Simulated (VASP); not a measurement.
# NaAg2 (Fd-3m) in VASP: further runs, part 2 of 2

VASP 6.6.1.

## 4. Single point, r2SCAN

This run uses another cell than the first one, of 21.92 Å³/atom.

Contents of POSCAR:

```
NaAg2
1.0
    0.0000000000      4.0365871100      4.0365871100
    4.0365871100      0.0000000000      4.0365871100
    4.0365871100      4.0365871100      0.0000000000
Na Ag
2 4
Direct
    0.0000000000      0.0000000000      0.0000000000
    0.2500000000      0.2500000000      0.2500000000
    0.6250000000      0.6250000000      0.6250000000
    0.1250000000      0.6250000000      0.6250000000
    0.6250000000      0.6250000000      0.1250000000
    0.6250000000      0.1250000000      0.6250000000
```

Contents of INCAR.step1:

```
PREC = Accurate
ENCUT = 520
ISMEAR = -1
SIGMA = 0.1
LREAL = False
LASPH = True
NELM = 80
NBANDS = 38
GGA = PE
ALGO = Normal
EDIFF = 1E-4
LWAVE = True
LCHARG = False
```

Contents of INCAR.step2:

```
PREC = Accurate
ENCUT = 520
EDIFF = 1E-6
ISMEAR = -1
SIGMA = 0.1
LREAL = False
LASPH = True
NELM = 80
ALGO = Normal
ISIF = 2
LWAVE = False
LCHARG = False
METAGGA = R2SCAN
LMIXTAU = True
NBANDS = 38
ISTART = 1
```

Contents of KPOINTS:

```
regular mesh
0
Gamma
  8 8 8
```

Potentials or basis: VASP PAW PBE potentials, release 64 (Na_pv, Ag).

The run is started by

```sh
> cat potpaw_PBE.64/Na_pv/POTCAR potpaw_PBE.64/Ag/POTCAR > POTCAR
> cp INCAR.step1 INCAR
> mpirun -np 1 vasp_std > vasp.out
> cp INCAR.step2 INCAR
> mpirun -np 1 vasp_std > vasp.out
```

OUTCAR:

```text
PREC = Accurate
   ENCUT = 520
   EDIFF = 1E-6
   ISMEAR = -1
   LREAL = False
   LASPH = True
   NELM = 80
   ISIF = 2
   METAGGA = R2SCAN
   ISTART = 1

 ion  position               nearest neighbor table
   1  0.000  0.000  0.000-
   2  0.250  0.250  0.250-
   3  0.625  0.625  0.625-   4 2.85   5 2.85   6 2.85   5 2.85   6 2.85   4 2.85
   4  0.125  0.625  0.625-   3 2.85   5 2.85   6 2.85   3 2.85   5 2.85   6 2.85
   5  0.625  0.625  0.125-   3 2.85   3 2.85   4 2.85   6 2.85   6 2.85   4 2.85
   6  0.625  0.125  0.625-   3 2.85   5 2.85   3 2.85   4 2.85   5 2.85   4 2.85

  LATTYP: Found a face centered cubic cell.
 ALAT       =     8.0731742200

  Lattice vectors:

 A1 = (   0.0000000000,   4.0365871100,   4.0365871100)
 A2 = (   4.0365871100,   0.0000000000,   4.0365871100)
 A3 = (   4.0365871100,   4.0365871100,   0.0000000000)

Analysis of symmetry for initial positions (statically):
=====================================================================
 Subroutine PRICEL returns:
 Original cell was already a primitive cell.

 Routine SETGRP: Setting up the symmetry group for a
 face centered cubic supercell.

 Subroutine GETGRP returns: Found 48 space group operations
 (whereof 24 operations were pure point group operations)
 out of a pool of 48 trial point group operations.

The static configuration has the point symmetry T_d .
 The point group associated with its full space group is O_h .

Analysis of symmetry for dynamics (positions and initial velocities):
=====================================================================
 Subroutine PRICEL returns:
 Original cell was already a primitive cell.

 Routine SETGRP: Setting up the symmetry group for a
 face centered cubic supercell.

 Subroutine GETGRP returns: Found 48 space group operations
 (whereof 24 operations were pure point group operations)
 out of a pool of 48 trial point group operations.

The dynamic configuration has the point symmetry T_d .
 The point group associated with its full space group is O_h .

 Subroutine INISYM returns: Found 48 space group operations
 (whereof 24 operations are pure point group operations),
 and found     1 'primitive' translations

----------------------------------------------------------------------------------------

                                     Primitive cell

  volume of cell :     131.5446

  direct lattice vectors                    reciprocal lattice vectors
     0.000000000  4.036587110  4.036587110    -0.123867016  0.123867016  0.123867016
     4.036587110  0.000000000  4.036587110     0.123867016 -0.123867016  0.123867016
     4.036587110  4.036587110  0.000000000     0.123867016  0.123867016 -0.123867016

  length of vectors
     5.708596237  5.708596237  5.708596237     0.214543965  0.214543965  0.214543965

  position of ions in fractional coordinates (direct lattice)
     0.000000000  0.000000000  0.000000000
     0.250000000  0.250000000  0.250000000
     0.625000000  0.625000000  0.625000000
     0.125000000  0.625000000  0.625000000
     0.625000000  0.625000000  0.125000000
     0.625000000  0.125000000  0.625000000

  ion indices of the primitive-cell ions
   primitive index   ion index
                 1           1
[... 22 lines left out ...]
     0.026817996  0.026817996  0.026817996

  Shift w.r.t. Gamma in fractional coordinates (k-lattice)
     0.000000000  0.000000000  0.000000000

 Subroutine IBZKPT returns following result:
 ===========================================

 Found     29 irreducible k-points:

 Following reciprocal coordinates:
            Coordinates               Weight
  0.000000  0.000000  0.000000      1.000000
  0.125000  0.000000  0.000000      8.000000
  0.250000  0.000000  0.000000      8.000000
  0.375000  0.000000  0.000000      8.000000
  0.500000  0.000000  0.000000      4.000000
  0.125000  0.125000  0.000000      6.000000
[... 16 lines left out ...]
  0.500000  0.250000  0.125000     48.000000
 -0.375000  0.250000  0.125000     24.000000
 [... further k-points ...]
   k-points           NKPTS =     29   k-points in BZ     NKDIM =     29   number of bands    NBANDS=     38
   number of dos      NEDOS =    301   number of ions     NIONS =      6
   total plane-waves  NPLWV =  74088
   dimension x,y,z NGX =    42 NGY =   42 NGZ =   42
   dimension x,y,z NGXF=    84 NGYF=   84 NGZF=   84
   ions per type =               2   4
   NGX,Y,Z   is equivalent  to a cutoff of  12.23, 12.23, 12.23 a.u.
   NGXF,Y,Z  is equivalent  to a cutoff of  24.46, 24.46, 24.46 a.u.
 SYSTEM =  unknown system
   PREC   = accura    normal or accurate (medium, high low for compatibility)
   ISTART =      1    job   : 0-new  1-cont  2-samecut
   ICHARG =      0    charge: 1-file 2-atom 10-const
   ISPIN  =      1    spin polarized calculation?
   LNONCOLLINEAR =      F non collinear calculations
   LSORBIT =      F    spin-orbit coupling
   LASPH  =      T    aspherical Exc in radial PAW
   ENCUT  =  520.0 eV  38.22 Ry    6.18 a.u.  10.61 10.61 10.61*2*pi/ulx,y,z
   NELM   =     80;   NELMIN=  2; NELMDL=  0     # of ELM steps
   EDIFF  = 0.1E-05   stopping-criterion for ELM
   LREAL  =      F    real-space projection
   EDIFFG = 0.1E-04   stopping-criterion for IOM
   NSW    =      0    number of steps for IOM
   IBRION =     -1    ionic relax: 0-MD 1-quasi-New 2-CG
   NFREE  =      0    steps in history (QN), initial steepest desc. (CG)
   ISIF   =      2    stress and relaxation
   ISYM   =      2    0-nonsym 1-usesym 2-fastsym
   POTIM  = 0.5000    time-step for ionic-motion
   TEBEG  =    0.0;   TEEND  =   0.0 temperature during run
   PSTRESS=    0.0 pullay stress
   NELECT =      58.0000    total number of electrons
   NUPDOWN=      -1.0000    fix difference up-down
   EMIN   =  10.00;   EMAX   =-10.00  energy-range for DOS
   EFERMI =   0.00;   METHOD = LEGACY
   ISMEAR =    -1;   SIGMA  =   0.10  broadening in eV -4-tet -1-fermi 0-gaus
   EFERMI_NEDOS =   21; number of points for ismear=-14 and -15
   IALGO  =     38    algorithm
   IMIX   =      4    mixing-type and parameters
     AMIX     =   0.40;   BMIX     =  1.00
     AMIX_MAG =   1.60;   BMIX_MAG =  1.00
  volume/ion in A,a.u.               =      21.92       147.95
  Fermi-wavevector in a.u.,A,eV,Ry     =   1.246024  2.354644 21.124085  1.552576
  Thomas-Fermi vector in A             =   2.380220
   LORBIT       =      0    0 simple, 1 ext, 2 COOP (PROOUT), +10 PAW based schemes
   METAGGA = R2SCAN    functional components
   LHFCALC =     F    Hartree Fock is set to
   AEXX    =    0.0000 exact exchange contribution
   IVDW    =     0    specifies the selected vdW correction
   LEPSILON=     F    determine dielectric tensor
   LRPA    =     F    only Hartree local field effects (RPA)
 non-spin polarized calculation
  energy-cutoff  :      520.00
  volume of cell :      131.54
 maximum number of plane-waves:      3582
   NGX = 21   NGY = 21   NGZ = 21

 number of electron      57.9999981 magnetization

 Free energy of the ion-electron system (eV)
  ---------------------------------------------------
  ext. energy  EPLUGINS =         0.00000000
  ---------------------------------------------------
  free energy    TOTEN  =       -92.98351015 eV

  energy without entropy =      -92.93423297  energy(sigma->0) =      -92.95887156

 E-fermi :   4.4761     XC(G=0): -10.3299

 val. band max:        4.3888751663   @ k =   0.5000   0.1250   0.0000
 cond. band min:       4.4925571144   @ k =   0.1250   0.0000   0.0000
 fundamental gap:      0.1036819481
 Fermi energy:         4.4761195157

 k-point     1 :       0.0000    0.0000    0.0000
  band No.  band energies     occupation
      1     -20.9906      2.00000
      2     -20.9901      2.00000
      3     -20.9901      2.00000
      4     -20.9725      2.00000
      5     -20.9721      2.00000
      6     -20.9721      2.00000
[... 973 lines left out ...]
     37      11.6973      0.00000
     38      12.6279      0.00000

 [... further k-points ...]
[... 5 lines left out ...]
  --------------------------------------------------------------------------------------
  -------------------------------------------------------------------------------------
  Total       -2.2326550     -2.2326550     -2.2326550      0.0000000      0.0000000      0.0000000
  in kB      -27.1931309    -27.1931309    -27.1931309      0.0000000      0.0000000      0.0000000
  external PRESSURE =     -27.1931309 kB  Pullay stress =       0.0000000 kB

 VOLUME and BASIS-vectors are now :
 -----------------------------------------------------------------------------
  energy-cutoff  :      520.00
  volume of cell :      131.54
      direct lattice vectors                 reciprocal lattice vectors
     0.000000000  4.036587110  4.036587110    -0.123867016  0.123867016  0.123867016
     4.036587110  0.000000000  4.036587110     0.123867016 -0.123867016  0.123867016
     4.036587110  4.036587110  0.000000000     0.123867016  0.123867016 -0.123867016

 POSITION                                       TOTAL-FORCE (eV/Angst)
 -----------------------------------------------------------------------------------
      0.00000      0.00000      0.00000        -0.000000     -0.000000     -0.000000
      2.01829      2.01829      2.01829         0.000000      0.000000      0.000000
      5.04573      5.04573      5.04573        -0.000000      0.000000     -0.000000
      5.04573      3.02744      3.02744        -0.000000      0.000000     -0.000000
      3.02744      3.02744      5.04573        -0.000000      0.000000     -0.000000
      3.02744      5.04573      3.02744        -0.000000      0.000000     -0.000000
 -----------------------------------------------------------------------------------
    total drift:                                0.000000      0.000000      0.000000

  FREE ENERGIE OF THE ION-ELECTRON SYSTEM (eV)
  ---------------------------------------------------
  free  energy   TOTEN  =       -92.9835101507 eV

  energy  without entropy=      -92.9342329657  energy(sigma->0) =      -92.95887156
```

Run time: 4.6 min. Hardware: 1 thread of Intel Xeon 6975P-C (Granite Rapids), shared host; peak memory 0.34 GiB.

Results:

```yaml
Free_energy: -92.9835 eV
Pressure: -2.7 GPa
Band_gap_on_the_k_mesh: zero (bands 29 and 30 overlap by 2.49 eV)
```

Caveat: the PAW data sets were made with another functional, which shifts forces and pressure a little.

## 5. Overview

| cell | gap on the mesh (eV) | pressure (GPa) |
| --- | --- | --- |
| a = 5.636 Å, angles 60.0°, 6 atoms | none | -1.0 |
| a = 5.672 Å, angles 60.0°, 6 atoms | none | -1.9 |
| a = 5.709 Å, angles 60.0°, 6 atoms | none | -2.7 |

Alike in all rows: task single point; level r2SCAN; potentials or basis VASP PAW PBE potentials, release 64 (Na_pv, Ag); no spin polarisation; k mesh 8 × 8 × 8; cutoff (eV) 520; smearing fermi-dirac 0.1 eV.

Caveats: the PAW data sets were made with another functional, which shifts forces and pressure a little.

Absolute energies hang on the potentials; compare differences alone.

The gap in the log of VASP goes by the Fermi energy; the results here count the filled bands.